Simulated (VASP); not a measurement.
# Cu3Ni2Bi (P6/mmm) in VASP: notebook, part 3 of 3

VASP 6.6.1.

## 4. Single point, PBEsol

This run uses another cell than the first one, of 13.73 Å³/atom, 1.107 times its volume.

Contents of INCAR:

```
SYSTEM = Cu3Ni2Bi
PREC = Accurate
ENCUT = 520
EDIFF = 1E-7
ISMEAR = 0
SIGMA = 0.05
LREAL = .FALSE.
LASPH = .TRUE.
NELM = 60
ALGO = Fast
ISIF = 2
LWAVE = .FALSE.
LCHARG = .FALSE.
GGA = PS
NBANDS = 43
```

Contents of KPOINTS:

```
Automatic mesh
0
G
  9 9 8
  0 0 0
```

Contents of POSCAR:

```
Cu3Ni2Bi
1.0
    4.7996797942      0.0000000000      0.0000000000
   -2.3998398971      4.1566446318      0.0000000000
    0.0000000000      0.0000000000      4.1279128682
Cu Bi Ni
3 1 2
Direct
    0.5000000000      0.0000000000      0.5000000000
    0.0000000000      0.5000000000      0.5000000000
    0.5000000000      0.5000000000      0.5000000000
    0.0000000000      0.0000000000      0.0000000000
    0.3333333333      0.6666666667      0.0000000000
    0.6666666667      0.3333333333      0.0000000000
```

Potentials or basis: VASP PAW PBE potentials, release 64 (Cu, Bi_d, Ni).

Launch:

```sh
cat potpaw_PBE.64/Cu/POTCAR potpaw_PBE.64/Bi_d/POTCAR potpaw_PBE.64/Ni/POTCAR > POTCAR
mpirun -np 1 vasp_std > vasp.out
```

OUTCAR:

```text
SYSTEM = Cu3Ni2Bi
   PREC = Accurate
   ENCUT = 520
   EDIFF = 1E-7
   ISMEAR = 0
   LREAL = .FALSE.
   LASPH = .TRUE.
   NELM = 60
   ISIF = 2
   GGA = PS

 ion  position               nearest neighbor table
   1  0.500  0.000  0.500-   2 2.40   3 2.40   3 2.40   2 2.40   5 2.49   6 2.49   5 2.49   6 2.49
                             4 3.17   4 3.17   4 3.17   4 3.17
   2  0.000  0.500  0.500-   1 2.40   1 2.40   3 2.40   3 2.40   5 2.49   6 2.49   5 2.49   6 2.49
                             4 3.17   4 3.17   4 3.17   4 3.17
   3  0.500  0.500  0.500-   1 2.40   1 2.40   2 2.40   2 2.40   5 2.49   6 2.49   5 2.49   6 2.49
                             4 3.17   4 3.17   4 3.17   4 3.17
   4  0.000  0.000  0.000-   5 2.77   6 2.77   5 2.77   6 2.77   6 2.77   5 2.77   2 3.17   3 3.17
                             2 3.17   2 3.17   2 3.17   3 3.17   3 3.17   3 3.17   1 3.17   1 3.17
   5  0.333  0.667  0.000-   1 2.49   1 2.49   2 2.49   2 2.49   3 2.49   3 2.49   6 2.77   4 2.77
                             6 2.77   4 2.77   4 2.77   6 2.77
   6  0.667  0.333  0.000-   1 2.49   1 2.49   2 2.49   2 2.49   3 2.49   3 2.49   5 2.77   5 2.77
                             4 2.77   4 2.77   4 2.77   5 2.77

  LATTYP: Found a hexagonal cell.
 ALAT       =     4.7996797942
 C/A-ratio  =     0.8600392204

  Lattice vectors:

 A1 = (   4.7996797942,   0.0000000000,   0.0000000000)
 A2 = (  -2.3998398971,   4.1566446318,   0.0000000000)
 A3 = (   0.0000000000,   0.0000000000,   4.1279128682)

Analysis of symmetry for initial positions (statically):
=====================================================================
 Subroutine PRICEL returns:
 Original cell was already a primitive cell.

 Routine SETGRP: Setting up the symmetry group for a
 hexagonal supercell.

 Subroutine GETGRP returns: Found 24 space group operations
 (whereof 24 operations were pure point group operations)
 out of a pool of 24 trial point group operations.

The static configuration has the point symmetry D_6h.

Analysis of symmetry for dynamics (positions and initial velocities):
=====================================================================
 Subroutine PRICEL returns:
 Original cell was already a primitive cell.

 Routine SETGRP: Setting up the symmetry group for a
 hexagonal supercell.

 Subroutine GETGRP returns: Found 24 space group operations
 (whereof 24 operations were pure point group operations)
 out of a pool of 24 trial point group operations.

The dynamic configuration has the point symmetry D_6h.

 Subroutine INISYM returns: Found 24 space group operations
 (whereof 24 operations are pure point group operations),
 and found     1 'primitive' translations

----------------------------------------------------------------------------------------

                                     Primitive cell

  volume of cell :      82.3542

  direct lattice vectors                    reciprocal lattice vectors
     4.799679794  0.000000000  0.000000000     0.208347232  0.120289331  0.000000000
    -2.399839897  4.156644632  0.000000000     0.000000000  0.240578661  0.000000000
     0.000000000  0.000000000  4.127912868     0.000000000  0.000000000  0.242253175

  length of vectors
     4.799679794  4.799679794  4.127912868     0.240578661  0.240578661  0.242253175

  position of ions in fractional coordinates (direct lattice)
     0.500000000  0.000000000  0.500000000
[... 42 lines left out ...]
            Coordinates               Weight
  0.000000  0.000000  0.000000      1.000000
  0.111111 -0.000000  0.000000      6.000000
  0.222222 -0.000000  0.000000      6.000000
  0.333333 -0.000000  0.000000      6.000000
  0.444444 -0.000000  0.000000      6.000000
  0.111111  0.111111  0.000000      6.000000
[... 16 lines left out ...]
  0.333333  0.222222  0.125000     24.000000
  0.333333  0.333333  0.125000      4.000000
 [... further k-points ...]
   k-points           NKPTS =     60   k-points in BZ     NKDIM =     60   number of bands    NBANDS=     43
   number of dos      NEDOS =    301   number of ions     NIONS =      6
   total plane-waves  NPLWV =  41472
   dimension x,y,z NGX =    36 NGY =   36 NGZ =   32
   dimension x,y,z NGXF=    72 NGYF=   72 NGZF=   64
   ions per type =               3   1   2
   NGX,Y,Z   is equivalent  to a cutoff of  12.47, 12.47, 12.89 a.u.
   NGXF,Y,Z  is equivalent  to a cutoff of  24.94, 24.94, 25.78 a.u.
 SYSTEM =  Cu3Ni2Bi
   PREC   = accura    normal or accurate (medium, high low for compatibility)
   ISTART =      0    job   : 0-new  1-cont  2-samecut
   ICHARG =      2    charge: 1-file 2-atom 10-const
   ISPIN  =      1    spin polarized calculation?
   LNONCOLLINEAR =      F non collinear calculations
   LSORBIT =      F    spin-orbit coupling
   LASPH  =      T    aspherical Exc in radial PAW
   ENCUT  =  520.0 eV  38.22 Ry    6.18 a.u.   8.92  8.92  7.68*2*pi/ulx,y,z
   NELM   =     60;   NELMIN=  2; NELMDL= -5     # of ELM steps
   EDIFF  = 0.1E-06   stopping-criterion for ELM
   LREAL  =      F    real-space projection
   EDIFFG = 0.1E-05   stopping-criterion for IOM
   NSW    =      0    number of steps for IOM
   IBRION =     -1    ionic relax: 0-MD 1-quasi-New 2-CG
   NFREE  =      0    steps in history (QN), initial steepest desc. (CG)
   ISIF   =      2    stress and relaxation
   ISYM   =      2    0-nonsym 1-usesym 2-fastsym
   POTIM  = 0.5000    time-step for ionic-motion
   TEBEG  =    0.0;   TEEND  =   0.0 temperature during run
   PSTRESS=    0.0 pullay stress
   NELECT =      68.0000    total number of electrons
   NUPDOWN=      -1.0000    fix difference up-down
   EMIN   =  10.00;   EMAX   =-10.00  energy-range for DOS
   EFERMI =   0.00;   METHOD = LEGACY
   ISMEAR =     0;   SIGMA  =   0.05  broadening in eV -4-tet -1-fermi 0-gaus
   EFERMI_NEDOS =   21; number of points for ismear=-14 and -15
   IALGO  =     68    algorithm
   IMIX   =      4    mixing-type and parameters
     AMIX     =   0.40;   BMIX     =  1.00
     AMIX_MAG =   1.60;   BMIX_MAG =  1.00
  volume/ion in A,a.u.               =      13.73        92.63
  Fermi-wavevector in a.u.,A,eV,Ry     =   1.535852  2.902339 32.093966  2.358840
  Thomas-Fermi vector in A             =   2.642582
   LORBIT       =      0    0 simple, 1 ext, 2 COOP (PROOUT), +10 PAW based schemes
   GGA     = PS    functional components
   LHFCALC =     F    Hartree Fock is set to
   AEXX    =    0.0000 exact exchange contribution
   IVDW    =     0    specifies the selected vdW correction
   LEPSILON=     F    determine dielectric tensor
   LRPA    =     F    only Hartree local field effects (RPA)
 non-spin polarized calculation
 RMM-DIIS sequential band-by-band and
 Gauss-broadening in eV      SIGMA  =   0.05
  energy-cutoff  :      520.00
  volume of cell :       82.35
 maximum number of plane-waves:      2244
 NGX is ok and might be reduce to    36
   NGX = 17   NGY = 17   NGZ = 15

 number of electron      67.9999999 magnetization

 Free energy of the ion-electron system (eV)
  ---------------------------------------------------
  ext. energy  EPLUGINS =         0.00000000
  ---------------------------------------------------
  free energy    TOTEN  =       -28.79195405 eV

  energy without entropy =      -28.78837067  energy(sigma->0) =      -28.79016236

 E-fermi :   8.7531     XC(G=0): -12.5817

 val. band max:        8.7408554298   @ k =   0.2222   0.2222   0.3750
 cond. band min:       8.7688917688   @ k =   0.2222  -0.0000   0.2500
 fundamental gap:      0.0280363390
 Fermi energy:         8.7531297522

 k-point     1 :       0.0000    0.0000    0.0000
  band No.  band energies     occupation
      1     -14.1594      2.00000
      2     -14.0949      2.00000
      3     -14.0949      2.00000
      4     -14.0487      2.00000
      5     -14.0487      2.00000
      6      -3.7489      2.00000
[... 1093 lines left out ...]
     42      15.4226      0.00000
     43      18.7976      0.00000

 [... further k-points ...]
[... 5 lines left out ...]
  --------------------------------------------------------------------------------------
  -------------------------------------------------------------------------------------
  Total        0.1561941      0.1561941      0.2241662      0.0000000     -0.0000000      0.0000000
  in kB        3.0387121      3.0387121      4.3610896      0.0000000     -0.0000000      0.0000000
  external PRESSURE =       3.4795046 kB  Pullay stress =       0.0000000 kB

 VOLUME and BASIS-vectors are now :
 -----------------------------------------------------------------------------
  energy-cutoff  :      520.00
  volume of cell :       82.35
      direct lattice vectors                 reciprocal lattice vectors
     4.799679794  0.000000000  0.000000000     0.208347232  0.120289331  0.000000000
    -2.399839897  4.156644632  0.000000000     0.000000000  0.240578661  0.000000000
     0.000000000  0.000000000  4.127912868     0.000000000  0.000000000  0.242253175

 POSITION                                       TOTAL-FORCE (eV/Angst)
 -----------------------------------------------------------------------------------
      2.39984      0.00000      2.06396         0.000000      0.000000      0.000000
     -1.19992      2.07832      2.06396         0.000000      0.000000      0.000000
      1.19992      2.07832      2.06396         0.000000      0.000000      0.000000
      0.00000      0.00000      0.00000         0.000000      0.000000      0.000000
     -0.00000      2.77110      0.00000         0.000000     -0.000000     -0.000000
      2.39984      1.38555      0.00000        -0.000000      0.000000      0.000000
 -----------------------------------------------------------------------------------
    total drift:                                0.000000      0.000000      0.000000

  FREE ENERGIE OF THE ION-ELECTRON SYSTEM (eV)
  ---------------------------------------------------
  free  energy   TOTEN  =       -28.7919540480 eV

  energy  without entropy=      -28.7883706710  energy(sigma->0) =      -28.79016236
```

stdout:

```text
POSCAR found type information on POSCAR CuBiNi
 POSCAR found :  3 types and       6 ions
 scaLAPACK will be used
 -----------------------------------------------------------------------------
|                                                                             |
|                                                                             |
|     You enforced a specific xc type in the INCAR file but a different       |
|     I HOPE YOU KNOW WHAT YOU ARE DOING!                                     |
|                                                                             |
 -----------------------------------------------------------------------------

 LDA part: xc-table for (Slater+PW92), standard interpolation
 POSCAR, INCAR and KPOINTS ok, starting setup
 FFT: planning ... GRIDC
 FFT: planning ... GRID_SOFT
 FFT: planning ... GRID
 WAVECAR not read
 entering main loop
```

Wall time 2.3 min (1 thread of Intel Xeon 6975P-C (Granite Rapids), shared host); peak memory 0.32 GiB.

Results:

- Free energy: -28.7920 eV
- Pressure: 0.3 GPa
- Band gap on the k mesh: zero (band 34 reaches 9.97 eV, above the bottom of band 35 at 8.14 eV)

Levels at points of the mesh, in eV from the Fermi level:
| k point | band 32 | band 33 | band 34 | band 35 | band 36 | band 37 |
| --- | --- | --- | --- | --- | --- | --- |
| (0.00, 0.00, 0.00) | -0.47 | -0.47 | 0.70 | 0.70 | 1.15 | 2.35 |
| (0.00, 0.00, 0.50) | -0.68 | -0.46 | 0.34 | 2.08 | 2.08 | 2.34 |

Caveat: the PAW data sets were made with another functional, which shifts forces and pressure a little; spin-orbit coupling is left out, which moves the levels of the heavy elements. Spin polarisation is off, so any magnetic state and its effect on volume and gap are missing.

## 5. Relaxation of cell and atoms, PBEsol

Contents of INCAR:

```
PREC = Accurate
ENCUT = 600
EDIFF = 1E-7
ISMEAR = 0
SIGMA = 0.1
LREAL = F
LASPH = T
NELM = 80
ALGO = Fast
ISIF = 3
LWAVE = F
LCHARG = F
GGA = PS
IBRION = 2
NSW = 70
EDIFFG = -0.05
```

Contents of KPOINTS:

```
Automatic mesh
0
Gamma
  6 6 6
```

POSCAR: that of step 4 with these lines changed.

```diff
@@ -2,5 +2,5 @@
 1.0
-    4.7996797942      0.0000000000      0.0000000000
-   -2.3998398971      4.1566446318      0.0000000000
-    0.0000000000      0.0000000000      4.1279128682
+    4.7311172265      0.0000000000      0.0000000000
+   -2.3655586132      4.0972677064      0.0000000000
+    0.0000000000      0.0000000000      3.8373998342
 Cu Bi Ni
```

Launch:

```sh
cat potpaw_PBE.64/Cu/POTCAR potpaw_PBE.64/Bi_d/POTCAR potpaw_PBE.64/Ni/POTCAR > POTCAR
mpirun -np 1 vasp_std > vasp.out
```

Run time: 6.6 min. Hardware: 1 thread of Intel Xeon 6975P-C (Granite Rapids), shared host; peak memory 0.28 GiB.

The run converged. Its results:

* Free energy: -28.7721 eV
* Relaxed volume: 13.74 Å³/atom
* Relaxed cell: a = 4.807 Å, b = 4.807 Å, c = 4.120 Å, α = 90.00°, β = 90.00°, γ = 120.00°
* Space group after relaxing (to 0.05 Å): P6/mmm (No. 191)
* Energy gained by relaxing: 89.0 meV/atom
* Ionic steps: 6
* Pressure after relaxing: 0.4 GPa
* Band gap on the k mesh: zero (band 34 reaches 9.96 eV, above the bottom of band 35 at 8.11 eV)

Stress tensor (GPa, compression positive):
```
0.35 0.00 0.00
0.00 0.35 0.00
0.00 0.00 0.56
```

The path:
```
step  energy change (eV)  largest force (eV/Å)  pressure (GPa)  volume (Å³)
   1              0.0000                0.0000           19.62        74.39
   2             -0.1610                0.0000          -11.37        91.92
   3             -0.5018                0.0000           -0.67        83.16
   4             -0.5017                0.0000           -0.36        82.98
   5             -0.5256                0.0000           -0.02        82.73
   6             -0.5341                0.0000            0.42        82.46
```

Final structure:
```
CELL_PARAMETERS angstrom
4.80746 0.00000 0.00000
-2.40373 4.16338 0.00000
0.00000 0.00000 4.11961
ATOMIC_POSITIONS crystal
Cu 0.50000 0.00000 0.50000
Cu 0.00000 0.50000 0.50000
Cu 0.50000 0.50000 0.50000
Bi 0.00000 0.00000 0.00000
Ni 0.33333 0.66667 0.00000
Ni 0.66667 0.33333 0.00000
```

Levels at points of the mesh, in eV from the Fermi level:
| k point | band 32 | band 33 | band 34 | band 35 | band 36 | band 37 |
| --- | --- | --- | --- | --- | --- | --- |
| (0.00, 0.00, 0.00) | -0.48 | -0.48 | 0.69 | 0.69 | 1.13 | 2.33 |
| (0.50, 0.00, 0.00) | -0.59 | -0.48 | -0.11 | 1.51 | 2.34 | 2.82 |
| (0.00, 0.00, 0.50) | -0.69 | -0.48 | 0.32 | 2.06 | 2.06 | 2.33 |
| (0.50, 0.00, 0.50) | -0.82 | -0.73 | -0.63 | -0.62 | -0.17 | 1.35 |

Caveat: the PAW data sets were made with another functional, which shifts forces and pressure a little; spin-orbit coupling is left out, which moves the levels of the heavy elements; the relaxation stopped at a loose force limit of 0.05 eV/Å, so its end isn't a converged minimum.

## 6. Summary

```csv
task,cell,k mesh,cutoff (eV),smearing,gap on the mesh (eV),pressure (GPa)
single point,"a = 4.731, b = 4.731, c = 3.837 Å, angles 90.0, 90.0, 120.0°, 6 atoms",6 × 6 × 6,520,gaussian 0.1 eV,none,19.5
single point,"a = 4.810, b = 4.810, c = 4.115 Å, angles 90.0, 90.0, 120.0°, 6 atoms",6 × 6 × 6,520,gaussian 0.1 eV,none,0.4
single point,"a = 4.800, b = 4.800, c = 4.128 Å, angles 90.0, 90.0, 120.0°, 6 atoms",9 × 9 × 8,520,gaussian 0.05 eV,none,0.3
relaxation of cell and atoms,"relaxed from a = 4.731, b = 4.731, c = 3.837 Å, angles 90.0, 90.0, 120.0°, 6 atoms",6 × 6 × 6,600,gaussian 0.1 eV,none,0.4
```

Alike in all rows: level PBEsol; potentials or basis VASP PAW PBE potentials, release 64 (Cu, Bi_d, Ni); no spin polarisation.

Caveats: the PAW data sets were made with another functional, which shifts forces and pressure a little; spin-orbit coupling is left out, which moves the levels of the heavy elements; the relaxation stopped at a loose force limit of 0.05 eV/Å, so its end isn't a converged minimum (some runs).

Total energies depend on the potentials used, so only differences within one code and one set of settings carry meaning.
